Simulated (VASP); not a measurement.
## Si18PN23 (a cell with a defect): single point with PBE

Crystal: Si18PN23 (a cell with a defect).

```xyz
42
Lattice="7.6044 0.0000 0.0000 -3.8022 6.5856 0.0000 0.0000 0.0000 8.7189" Properties=species:S:1:pos:R:3 pbc="T T T"
Si    5.1801    1.1496    0.7266
Si    5.1801    1.1496    3.6329
Si    5.1801    1.1496    6.5392
Si    1.5945    5.0609    2.1797
Si    1.5945    5.0609    5.0860
Si    1.5945    5.0609    7.9923
Si    4.0188    3.9113    0.7266
Si    4.0188    3.9113    3.6329
Si    4.0188    3.9113    6.5392
Si   -1.3779    5.4360    2.1797
Si   -1.3779    5.4360    5.0860
Si   -1.3779    5.4360    7.9923
Si    2.2077    1.5247    0.7266
Si    2.2077    1.5247    3.6329
Si    2.2077    1.5247    6.5392
Si   -0.2166    2.6743    2.1797
Si   -0.2166    2.6743    5.0860
Si   -0.2166    2.6743    7.9923
N    -1.0237    2.1748    0.7266
N    -1.0237    2.1748    3.6329
N    -1.0237    2.1748    6.5392
N     5.2091    0.2009    2.1797
N     5.2091    0.2009    5.0860
N     5.2091    0.2009    7.9923
N     2.4306    4.6116    0.7266
N     2.4306    4.6116    3.6329
N     2.4306    4.6116    6.5392
N     4.8259    4.4108    2.1797
N     4.8259    4.4108    5.0860
N     4.8259    4.4108    7.9923
N    -1.4069    6.3847    0.7266
N    -1.4069    6.3847    3.6329
N    -1.4069    6.3847    6.5392
N     1.3716    1.9740    2.1797
N     1.3716    1.9740    5.0860
N     1.3716    1.9740    7.9923
N     3.8022    2.1952    3.6329
N     3.8022    2.1952    6.5392
N     0.0000    4.3904    2.1797
N     0.0000    4.3904    5.0860
N     0.0000    4.3904    7.9923
P     3.8022    2.1952    0.7266
```

* Program: VASP 6.6.1
* Task: single point
* Functional: PBE
* Potentials or basis: VASP PAW PBE potentials, release 64 (Si, N, P)
* Cutoff: 520 eV
* k mesh: 3 × 3 × 2
* Occupations: fermi-dirac, width 0.01 eV
* Spin: no spin polarisation
* Dipole correction: no
* Further INCAR settings: LREAL = Auto; ALGO = Fast; EDIFF = 1e-06; NBANDS = 123

```json
{"Pressure": "18.2 GPa", "Largest force": "16.739 eV/Å", "Band gap on the k mesh": "3.67 eV, indirect (least direct gap 3.73 eV)"}
```

Forces in eV/Å, atoms in the order of the input:
```
Si   13.333 -10.121   0.000
Si    0.078  -0.079   0.031
Si    0.078  -0.079  -0.031
Si   -0.032   0.019   0.019
Si   -0.020  -0.029   0.000
Si   -0.032   0.019  -0.019
Si    2.099  16.607   0.000
Si    0.030   0.107   0.031
Si    0.030   0.107  -0.031
Si   -0.001  -0.038   0.019
Si    0.035  -0.003   0.000
Si   -0.001  -0.038  -0.019
Si  -15.432  -6.486   0.000
Si   -0.107  -0.028   0.031
Si   -0.107  -0.028  -0.031
Si    0.033   0.018   0.019
Si   -0.015   0.032   0.000
Si    0.033   0.018  -0.019
N     0.480   0.025   0.000
N    -0.071  -0.049   0.025
N    -0.071  -0.049  -0.025
N     0.276  -0.509   0.294
N     0.013  -0.011   0.000
N     0.276  -0.509  -0.294
N    -0.262   0.403   0.000
N     0.078  -0.037   0.025
N     0.078  -0.037  -0.025
N     0.302   0.493   0.294
N     0.003   0.017   0.000
N     0.302   0.493  -0.294
N    -0.218  -0.428   0.000
N    -0.007   0.086   0.025
N    -0.007   0.086  -0.025
N    -0.578   0.015   0.294
N    -0.017  -0.006   0.000
N    -0.578   0.015  -0.294
N     0.000   0.000   0.190
N     0.000   0.000  -0.190
N     0.000   0.000   0.005
N     0.000   0.000   0.000
N     0.000   0.000  -0.005
P     0.000   0.000   0.000
```

Stress tensor (GPa, compression positive):
```
23.81  0.00  0.00
 0.00 23.81  0.00
 0.00  0.00  7.12
```

Levels at points of the mesh, in eV from the valence-band top:
| k point | band 94 | band 95 | band 96 | band 97 | band 98 | band 99 |
| --- | --- | --- | --- | --- | --- | --- |
| (0.00, 0.00, 0.00) | -0.64 | -0.61 | 0.00 | 3.89 | 3.92 | 3.92 |
| (0.00, 0.00, 0.50) | -1.15 | -0.33 | -0.07 | 3.67 | 3.67 | 4.10 |

It took 13 min on 1 thread of Intel(R) Xeon(R) Platinum 8375C CPU @ 2.90GHz (Ice Lake), with other jobs on the host, peak memory 0.65 GiB.

Caveat: so large a pressure means that the cell lies far from this level's equilibrium, or that cutoff or potentials fall short. Expect the measured gap to be larger: semilocal functionals such as PBE lack the derivative discontinuity.
